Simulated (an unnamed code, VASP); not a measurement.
## Bi2Te3 (Tellurobismuthite) in two plane-wave programs

Wanted: the spread between two codes on one cell, functional and k mesh. The cell comes out of the VASP series on this material, whose earlier steps may have relaxed, scaled or displaced it; both programs get it as it stands.

Method: plane waves, with VASP 6.6.1 beside it; relaxation of cell and atoms at LDA, in the unnamed code.

**1. Set-up**

It takes space group R-3m (No. 166, trigonal). Conventional cell: a = 4.355 Å, b = 4.355 Å, c = 29.867 Å, α = 90.00°, β = 90.00°, γ = 120.00°. Nearest to Bi lie 6 Te at 3.05 to 3.21 Å. Nearest to Te lie 3 Bi at 3.05 Å. Te has 6 Bi at 3.21 Å nearest. Farther neighbours and most contacts between anions are not listed.

Coordinates:

```cif
data_structure
_symmetry_space_group_name_H-M 'P 1'
_symmetry_Int_Tables_number 1
_cell_length_a 10.2684
_cell_length_b 10.2684
_cell_length_c 10.2684
_cell_angle_alpha 24.488
_cell_angle_beta 24.488
_cell_angle_gamma 24.488
_cell_volume 163.56
loop_
_atom_site_label
_atom_site_type_symbol
_atom_site_fract_x
_atom_site_fract_y
_atom_site_fract_z
_atom_site_occupancy
Bi1 Bi 0.59972 0.59972 0.59972 1
Bi2 Bi 0.40028 0.40028 0.40028 1
Te3 Te 0.79124 0.79124 0.79124 1
Te4 Te 0.20876 0.20876 0.20876 1
Te5 Te 0.00000 0.00000 0.00000 1
```

**2. The unnamed code: relaxation of cell and atoms, LDA**

The unnamed code runs on its default PAW (the set named soft_2) files.

The relaxed volume is the usual yardstick between codes: its relative difference is about their pressure difference at one cell divided by the bulk modulus.

Contents of input.yaml:

```yaml
crystal:
  lattice:
    - [2.1777190545, 1.2573066823, 9.9557862697]
    - [-2.1777190545, 1.2573066823, 9.9557862697]
    - [0.0, -2.5146133648, 9.9557862697]
  atoms:
    - { symbol: Bi, position: [0.5997157621, 0.5997157621, 0.5997157621] }
    - { symbol: Bi, position: [0.4002842379, 0.4002842379, 0.4002842379] }
    - { symbol: Te, position: [0.7912353249, 0.7912353249, 0.7912353249] }
    - { symbol: Te, position: [0.2087646751, 0.2087646751, 0.2087646751] }
    - { symbol: Te, position: [0.0, 0.0, 0.0] }
hamiltonian:
  xc: lda
  pseudopotentials: { kind: paw }
kpoints:
  mp_grid: { grid: [6, 6, 6] }
scf:
  occupations: { method: gaussian, width: 0.03 }
relax:
  f_tol: 0.01
  max_steps: 60
  cell: { stress_tol: 0.05 }
output:
  forces: true
  stress: true
```

On the command line:

```sh
$ dft run input.yaml --threads 4 --pin off --max-ram 9216MiB --backend cpu --events-out ev --progress --plain --runs-dir out
```

Numbers of over 12 decimals in the logs are rounded to 6 here.

Output:

```text
basis.fft_grid_basis auto: the FFT boxes are laid along the combinations [[1, 0, -1], [0, 1, -1], [0, 0, 1]] of the cell's own vectors, 4.355, 4.355 and 10.268 Å long. The dense box has 30×30×72 points. Along the cell's own vectors, as sized, it would have 72×72×72, 5.76 times as many. Of the 12 symmetry operations that the crystal satisfies within crystal.symmetry.tolerance (time reversal apart; of a slab, those tha [...]
Engine: dft, aarch64-unknown-linux-gnu
Pseudopotentials: kind: paw
Pseudopotential: Bi, paw, valence charge 15, recommended cutoff 420 eV (normal), Bi.paw
Pseudopotential: Te, paw, valence charge 16, recommended cutoff 420 eV (normal), Te.paw
Functional definition: SPW92
  exchange = slater_x
  correlation = pw_c
Crystal: 5 atoms, lattice volume = 163.557 Å³
Basis set: ecut = 420 eV, 3225 PW (Γ), FFT grids on a1−a3, a2−a3, a3
Bands: 47, of which v1, the nominal top of the filled ones, is band 39 counted from 1 (38 counted from 0)
Symmetry: 12 space group operations
Space group: R-3m (ITA 166), of the structure as read, at distance tolerance 5.5e-5 Å
k-points: 32 of 216
Non-local potential: Bi, projectors of the file, l = 0: 2, l = 1: 2, l = 2: 2, l = 3: 2
Non-local potential: Te, projectors of the file, l = 0: 2, l = 1: 2, l = 2: 2, l = 3: 2
PAW form: soft (Blöchl's): semilocal exchange-correlation on the pseudo side does not see the compensation charge
PAW frozen core: Bi, regenerated for the run's functional, and the local potential with it (the file was generated under x = pbe(κ = 0.804, μ = 0.219515), c = pbe(β = 0.066725))
PAW frozen core: Te, regenerated for the run's functional, and the local potential with it (the file was generated under x = pbe(κ = 0.804, μ = 0.219515), c = pbe(β = 0.066725))
PAW one-centre angular grid: Bi, 590 points (default); XC on 64 Gauss nodes
PAW one-centre angular grid: Te, 590 points (default); XC on 64 Gauss nodes
Initial density: superposition of atomic densities (neutral atoms: chi_scale 0, normalization atom), corrected by the library's trained network
Initial wavefunctions: pseudopotential atomic-orbital guess
Functional: x = slater, c = lda
SCF iter   1: F=—  HF=-44654.400721 eV  |F-HF|=—  |Δ(HF+E_count)|=         —  Δρ=4.12e-3  dr2=1.50e-2  ethr=1.77e-3  ⟨swp⟩=9.1  Hψ=6745  notcnv=0  defer=1
preconditioner: auto → Resta (q_TF=auto, 2.412 Å⁻¹)  ε∞=4.2  [insulator: Δε(μ)=0.144 eV  Ē_g=8.556 eV  σ=0.030 eV  W_gap=1.00  n_scr=42 (ndim 8)  ℏωp=15.4 eV  f_vac=0.012  D(μ)=0.00/eV (n_scr^D=0)  ε∞_Penn≈4.2]
SCF iter   2: F=—  HF=-44654.394081 eV  |F-HF|=—  |Δ(HF+E_count)|=   6.64e-3  Δρ=2.18e-3  dr2=3.77e-3  ethr=1.93e-5  ⟨swp⟩=2.4  Hψ=2817  notcnv=0  defer=51
SCF iter   3: F=—  HF=-44654.393227 eV  |F-HF|=—  |Δ(HF+E_count)|=   8.54e-4  Δρ=4.33e-4  dr2=1.30e-3  ethr=4.83e-6  ⟨swp⟩=2.2  Hψ=2459  notcnv=0  defer=51
SCF iter   4: F=—  HF=-44654.393074 eV  |F-HF|=—  |Δ(HF+E_count)|=   1.53e-4  Δρ=1.78e-4  dr2=1.03e-4  ethr=1.67e-6  ⟨swp⟩=1.9  Hψ=1594  notcnv=0  defer=51
SCF iter   5: F=—  HF=-44654.393059 eV  |F-HF|=—  |Δ(HF+E_count)|=   1.52e-5  Δρ=4.76e-5  dr2=5.15e-6  ethr=1.33e-7  ⟨swp⟩=2.8  Hψ=2698  notcnv=0  defer=51
SCF iter   6: F=—  HF=-44654.393073 eV  |F-HF|=—  |Δ(HF+E_count)|=   1.40e-5  Δρ=1.19e-5  dr2=2.69e-7  ethr=6.60e-9  ⟨swp⟩=2.1  Hψ=2686  notcnv=0  defer=51
SCF iter   7: F=-44654.393073 eV  HF=-44654.393073 eV  |F-HF|=1.25e-8  |Δ(HF+E_count)|=   2.40e-8  Δρ=3.41e-6  dr2=2.84e-8  ethr=1.28e-10  ⟨swp⟩=5.0  Hψ=5200  notcnv=0
SCF 1 converged in 7 iterations: F = -44654.393073 eV  dr2 = 2.84e-8
  greatest PAW one-centre occupation: 0.999 electrons in one spin orbital (limit 2), on the Te atom at site 3 (counted from 0), in its partial waves of l = 2
relax step   1: F+E_penalty+E_count = -44654.39307288 eV  Δ(F+E_penalty+E_count) = +0.000e0 eV  max|allowed force component| = 2.750e-2 eV/Å  Δτ_max = 0.0000 Å  P = -0.120 GPa  Ω = 163.557 Å³  (7 SCF iters, dr2 threshold 1.00e-7 eV, accepted)
[...]
relax step   2: F+E_penalty+E_count = -44654.39319197 eV  Δ(F+E_penalty+E_count) = -1.191e-4 eV  max|allowed force component| = 2.330e-2 eV/Å  Δτ_max = 0.0056 Å  P = +0.135 GPa  Ω = 163.010 Å³  energy of the carried Pulay correction = +1.134e-4 eV  (6 SCF iters, dr2 threshold 4.73e-8 eV, accepted)
[...]
relax step   3: F+E_penalty+E_count = -44654.39331442 eV  Δ(F+E_penalty+E_count) = -1.224e-4 eV  max|allowed force component| = 1.077e-3 eV/Å  Δτ_max = 0.0011 Å  P = +0.002 GPa  Ω = 163.332 Å³  energy of the carried Pulay correction = +4.665e-5 eV  (6 SCF iters, dr2 threshold 6.93e-8 eV, accepted)
[...]
relax step   4: F+E_penalty+E_count = -44654.39326271 eV  Δ(F+E_penalty+E_count) = +5.171e-5 eV  max|allowed force component| = 1.078e-3 eV/Å  Δτ_max = 0.0000 Å  P = +0.002 GPa  Ω = 163.332 Å³  stress off target by 1.11e-2 GPa  SCF on the basis re-selected at this cell (its energy is not comparable with the rows above)  (8 SCF iters)
basis re-selected at this cell: Δ(F+E_penalty+E_count) = +5.171e-5 eV, ΔP = +0.000 GPa vs the last step (what re-selecting the basis moved, of the pressure what is left beyond the Pulay correction that the steps carried, after the strain that the cell walked since its last selection, with what the two solves' SCF thresholds leave and, on support functions, any second-order correction that the steps lacked; it is no m [...]
SCF converged after 8 iterations
Free energy (F): -44654.393263 eV
Harris-Foulkes:  -44654.393263 eV  (|F-HF|=7.28e-12)
Internal energy: -44654.393262 eV  (E = F + TS)
E sigma→0 (E₀):  -44654.393263 eV
Entropy (-TS):   -0.000000 eV (-0.000 meV/atom)
Fermi energy:    9.643311 eV
--- Per-component energies (eV) ---
  E_band       = -973.176682
  E_kinetic    = 1152.109193
  E_local      = -6733.817643  (includes V_loc(G=0)·N_el)
  E_nonlocal   = 215.549582
  E_hartree    = 3362.379250
  E_xc         = -674.909040
  E_vxc        = -606.661025  (∫ρ·V_xc dr)
  E_paw        = -34234.907739  (= ΣΔE_a)
  E_vpaw       = -1725.113669  (= ΣTr[D̂ρ^β])
  E_aug_tail   = -0.001626  (compensation charges beyond the density's cutoff)
  E_ewald      = -7742.821454
  E_core_change = 2.026214  (= ΣΔE_core)
  E_smearing   = -0.000000  (= −TS)
  E_closure    = -0.000000  (closes the sum)
  Σ components = -44654.393263   (vs F -44654.393263, Δ=0.00e0)
--- Forces (eV/Å), atoms counted from 1 ---
  atom   1  Bi    -0.00000000     0.00000000    -0.00055656
  atom   2  Bi     0.00000000    -0.00000000     0.00055656
  atom   3  Te    -0.00000000     0.00000000    -0.00107839
  atom   4  Te     0.00000000    -0.00000000     0.00107839
  atom   5  Te     0.00000000     0.00000000    -0.00000000
  max |Σ_I F_I| component: 4.34e-19 eV/Å
--- Stress (GPa, compression-positive) ---
       -0.002190       0.000000      -0.000000
        0.000000      -0.002190      -0.000000
       -0.000000      -0.000000       0.011135
  P = ⅓ Tr σ = 0.0023 GPa (0.023 kbar)
--- Relaxed structure (3 steps of the walk, 3 accepted, 1 SCFs on fresh bases) ---
  F+E_penalty+E_count = -44654.39326271 eV   max|allowed force component| = 1.078e-3 eV/Å   (the final SCF, on the basis selected at the relaxed cell)
  cell:  # Å, volume = 163.3317 Å³
    - [2.176365, 1.256525, 9.954425]
    - [-2.176365, 1.256525, 9.954425]
    - [0, -2.513050, 9.954425]
  atoms:
    - { symbol: Bi, position: [0.599773, 0.599773, 0.599773] }
    - { symbol: Bi, position: [0.400227, 0.400227, 0.400227] }
    - { symbol: Te, position: [0.791084, 0.791084, 0.791084] }
    - { symbol: Te, position: [0.208916, 0.208916, 0.208916] }
    - { symbol: Te, position: [0, 0, 0] }
```

Run time: 15 s. Hardware: 4 threads of Arm Neoverse V2, shared host; peak memory 0.59 GiB; 56 s of CPU time.

**3. VASP: relaxation of cell and atoms, LDA**

The same cell, functional (in two slightly different forms), mesh and smearing now go to VASP, with its own data sets and cutoff.

Lines of VASP's logs that name or quote its potential files are left out.

Contents of INCAR:

```
SYSTEM = Bi2Te3
PREC = Accurate
ENCUT = 450
EDIFF = 1E-06
NELM = 100
ISMEAR = 0
SIGMA = 0.03
LREAL = .FALSE.
ALGO = Normal
GGA = CA
NBANDS = 30
LORBIT = 11
LWAVE = .FALSE.
LCHARG = .FALSE.
KPAR = 4
IBRION = 2
NSW = 50
ISIF = 3
EDIFFG = -0.01
```

Contents of POSCAR:

```
Bi2Te3
1.0
    2.1777190545      1.2573066823      9.9557862697
   -2.1777190545      1.2573066823      9.9557862697
    0.0000000000     -2.5146133648      9.9557862697
Bi Te
2 3
Direct
    0.5997157621      0.5997157621      0.5997157621
    0.4002842379      0.4002842379      0.4002842379
    0.7912353249      0.7912353249      0.7912353249
    0.2087646751      0.2087646751      0.2087646751
    0.0000000000      0.0000000000      0.0000000000
```

Contents of KPOINTS:

```
Automatic mesh
0
Gamma
6 6 6
0 0 0
```

The projector-augmented-wave data sets are Bi_d and Te (LDA family, release 64).

On the command line:

```sh
$ mpirun -np 4 vasp_std
```

Output:

```text
[banner, memory and clock lines left out]
running    4 mpi-ranks, on    1 nodes
 distrk:  each k-point on    1 cores,    4 groups
 distr:  one band on    1 cores,    1 groups

 POSCAR found type information on POSCAR BiTe
 POSCAR found :  2 types and       5 ions
 LDA part: xc-table for (Slater(with rela. corr.)+CA(PZ))
 , standard interpolation
 POSCAR, INCAR and KPOINTS ok, starting setup
 FFT: planning ... GRIDC
 FFT: planning ... GRID_SOFT
 FFT: planning ... GRID
 WAVECAR not read
 entering main loop
       N       E                     dE             d eps       ncg     rms          rms(c)
DAV:   1     0.420387620460E+03    0.42039E+03   -0.20334E+04  1920   0.141E+03
DAV:   2     0.234529306613E+02   -0.39693E+03   -0.38420E+03  2068   0.375E+02
DAV:   3    -0.199948863768E+02   -0.43448E+02   -0.41570E+02  2512   0.138E+02
DAV:   4    -0.218007923731E+02   -0.18059E+01   -0.17958E+01  2240   0.300E+01
DAV:   5    -0.218804661268E+02   -0.79674E-01   -0.79647E-01  2698   0.634E+00    0.833E+00
DAV:   6    -0.216162459945E+02    0.26422E+00   -0.39178E-01  2368   0.460E+00    0.612E+00
DAV:   7    -0.216105607839E+02    0.56852E-02   -0.20638E-01  2374   0.211E+00    0.906E-01
DAV:   8    -0.216074292443E+02    0.31315E-02   -0.29015E-02  2124   0.107E+00    0.522E-01
DAV:   9    -0.216067057021E+02    0.72354E-03   -0.38556E-03  2218   0.392E-01    0.346E-01
DAV:  10    -0.216067259197E+02   -0.20218E-04   -0.88907E-04  2136   0.158E-01    0.848E-02
DAV:  11    -0.216067120883E+02    0.13831E-04   -0.93846E-05  2314   0.669E-02    0.372E-02
DAV:  12    -0.216067163606E+02   -0.42723E-05   -0.37242E-05  2266   0.253E-02    0.270E-02
DAV:  13    -0.216067151397E+02    0.12209E-05   -0.32554E-06  1852   0.969E-03    0.943E-03
DAV:  14    -0.216067149721E+02    0.16761E-06   -0.79821E-07  1134   0.570E-03
   1 F= -.21606715E+02 E0= -.21606715E+02  d E =-.216067E+02
 curvature:   0.00 expect dE= 0.000E+00 dE for cont linesearch  0.000E+00
 trial: gam= 0.00000 g(F)=  0.121E-04 g(S)=  0.414E-04 ort = 0.000E+00 (trialstep = 0.100E+01)
 search vector abs. value=  0.535E-04
 reached required accuracy - stopping structural energy minimisation
```

From OUTCAR (step 3):

```text
ion  position               nearest neighbor table
   1  0.600  0.600  0.600-   4 3.05   4 3.05   4 3.05   5 3.21   5 3.21   5 3.21
   2  0.400  0.400  0.400-   3 3.05   3 3.05   3 3.05   5 3.21   5 3.21   5 3.21
   3  0.791  0.791  0.791-   2 3.05   2 3.05   2 3.05   4 3.56   4 3.56   4 3.56
   4  0.209  0.209  0.209-   1 3.05   1 3.05   1 3.05   3 3.56   3 3.56   3 3.56
   5  0.000  0.000  0.000-   1 3.21   1 3.21   2 3.21   2 3.21   1 3.21   2 3.21

  LATTYP: Found a trigonal (rhomboedric) cell.
 ALAT       =    10.2684448979
 COS(alpha) =     0.9100451997

 Subroutine GETGRP returns: Found 12 space group operations
 (whereof 12 operations were pure point group operations)

The static configuration has the point symmetry D_3d.

 Found     32 irreducible k-points:

   k-points           NKPTS =     32   k-points in BZ     NKDIM =     32   number of bands    NBANDS=     30

   dimension x,y,z NGX =    72 NGY =   72 NGZ =   72
   dimension x,y,z NGXF=   144 NGYF=  144 NGZF=  144

   ENCUT  =  450.0 eV  33.07 Ry    5.75 a.u.  17.76 17.76 17.76*2*pi/ulx,y,z

   NELECT =      48.0000    total number of electrons

 k-points in reciprocal lattice and weights: Automatic mesh
   0.00000000  0.00000000  0.00000000       0.005
   0.16666667 -0.00000000 -0.00000000       0.028
   0.33333333 -0.00000000 -0.00000000       0.028
   0.50000000  0.00000000  0.00000000       0.014
   0.16666667  0.16666667 -0.00000000       0.028
   0.33333333  0.16666667 -0.00000000       0.056
   0.50000000  0.16666667 -0.00000000       0.056
  -0.33333333  0.16666667  0.00000000       0.056
  -0.16666667  0.16666667  0.00000000       0.028
[...]
-0.33333333  0.50000000  0.33333333       0.028
   0.50000000  0.50000000  0.50000000       0.005

 average (electrostatic) potential at core
       1-104.8628       2-104.8628       3 -88.7250       4 -88.7250       5 -88.5372

 E-fermi :   6.5660

 k-point     1 :       0.0000    0.0000    0.0000
  band No.  band energies     occupation
    ...
     20       4.6359      2.00000
     21       4.6359      2.00000
     22       5.5499      2.00000
     23       5.5499      2.00000
     24       6.4957      1.99908
     25       6.6363      0.00092
     26       6.9984      0.00000
     27       6.9984      0.00000
     28       8.3918      0.00000
     29       8.5857      0.00000
    ...

 k-point     2 :       0.1667   -0.0000   -0.0000
  band No.  band energies     occupation
    ...
     20       4.5947      2.00000
     21       4.9151      2.00000
     22       5.3001      2.00000
     23       5.4904      2.00000
     24       5.9473      2.00000
     25       7.5988      0.00000
     26       7.7949      0.00000
     27       7.9556      0.00000
     28       8.4397      0.00000
     29       8.4483      0.00000
    ...

 k-point     3 :       0.3333   -0.0000   -0.0000
  band No.  band energies     occupation
    ...
     20       3.7237      2.00000
     21       3.7870      2.00000
     22       5.0114      2.00000
     23       5.5016      2.00000
     24       5.8885      2.00000
     25       7.2692      0.00000
     26       7.6617      0.00000
     27       8.3379      0.00000
     28       9.1451      0.00000
     29       9.6271      0.00000
    ...

  Total        0.0334679      0.0334679      0.0452512      0.0000000     -0.0000000      0.0000000
  in kB        0.3278456      0.3278456      0.4432722      0.0000000     -0.0000000      0.0000000
  external PRESSURE =       0.3663211 kB  Pullay stress =       0.0000000 kB

  energy-cutoff  :      450.00
  volume of cell :      163.56
      direct lattice vectors                 reciprocal lattice vectors
     2.177719054  1.257306682  9.955786270     0.229598028  0.132558483  0.033481367
    -2.177719054  1.257306682  9.955786270    -0.229598028  0.132558483  0.033481367
     0.000000000 -2.514613365  9.955786270     0.000000000 -0.265116966  0.033481367

 POSITION                                       TOTAL-FORCE (eV/Angst)
 -----------------------------------------------------------------------------------
      0.00000     -0.00000     17.91193        -0.000000     -0.000000      0.008998
      0.00000     -0.00000     11.95543        -0.000000      0.000000     -0.008998
      0.00000     -0.00000     23.63211        -0.000000     -0.000000      0.006679
      0.00000     -0.00000      6.23525        -0.000000      0.000000     -0.006679
      0.00000      0.00000      0.00000         0.000000     -0.000000      0.000000
 -----------------------------------------------------------------------------------
    total drift:                               -0.000000     -0.000000      0.000000

  FREE ENERGIE OF THE ION-ELECTRON SYSTEM (eV)
  ---------------------------------------------------
  free  energy   TOTEN  =       -21.6067149721 eV

  energy  without entropy=      -21.6067143286  energy(sigma->0) =      -21.60671465

 reached required accuracy - stopping structural energy minimisation

 total charge
# of ion       s       p       d       tot
------------------------------------------
    1        1.598   1.171   9.947  12.716
    2        1.598   1.171   9.947  12.716
    3        1.415   1.916   0.030   3.361
    4        1.415   1.916   0.030   3.361
    5        1.395   1.981   0.027   3.402
--------------------------------------------------
tot          7.421   8.155  19.979  35.556

[... 3 further parts left out ...]
```

**4. Comparison**

Known differences besides the PAW data sets themselves: the two LDA forms differ slightly; both relaxations stop at a tolerance, which leaves soft axes loose, and VASP keeps its plane-wave basis; the data sets hold 78 valence electrons in the unnamed code (default PAW (the set named soft_2) files) and 48 in VASP; the cutoff is 420 eV in the unnamed code and 450 eV in VASP; the unnamed code makes its cores anew for this functional, VASP keeps those of its LDA data sets; the unnamed code adds a Pulay correction to the stress that steers its cell, VASP none. Total energies have different zeros and are not compared.

The two programs side by side:

| quantity | unnamed code | VASP | difference |
| --- | --- | --- | --- |
| volume (Å³) | 163.33 | 163.56 | -0.14 % |
| edge a after relaxation, in the typed setting (Å) | 10.267 | 10.268 | -0.02 % |

The walks stopped with 0.00 GPa left in the unnamed code and 0.04 GPa in VASP; each walk ends within a tolerance, so the volume difference is uncertain by about these residues over the bulk modulus, most in soft cells.

**5. What came out**

| Property | Result |
| --- | --- |
| difference in volume (relaxation of cell and atoms, LDA) | -0.14 % |

What this shows: The difference in volume is -0.14 % (relaxation of cell and atoms, LDA), within the 1.2 % picked in this series as the mark of a large difference, as far as the stopping tolerances let one tell. Differences of this kind measure data sets and numerical settings, not the functional's error against experiment.

[Lines on the potential files, build, host, timing and source positions are cut from VASP's logs without a mark.]

[Logs are printed without paths, hosts, clocks, repeated set-up lines and the standing remarks that a program may print on its own settings, such as how far it seeks lower states.]

[Hosts, paths, dates, database ids (printed as entryN), source tags and the programs' standing remarks are cut or masked in the printed files.]
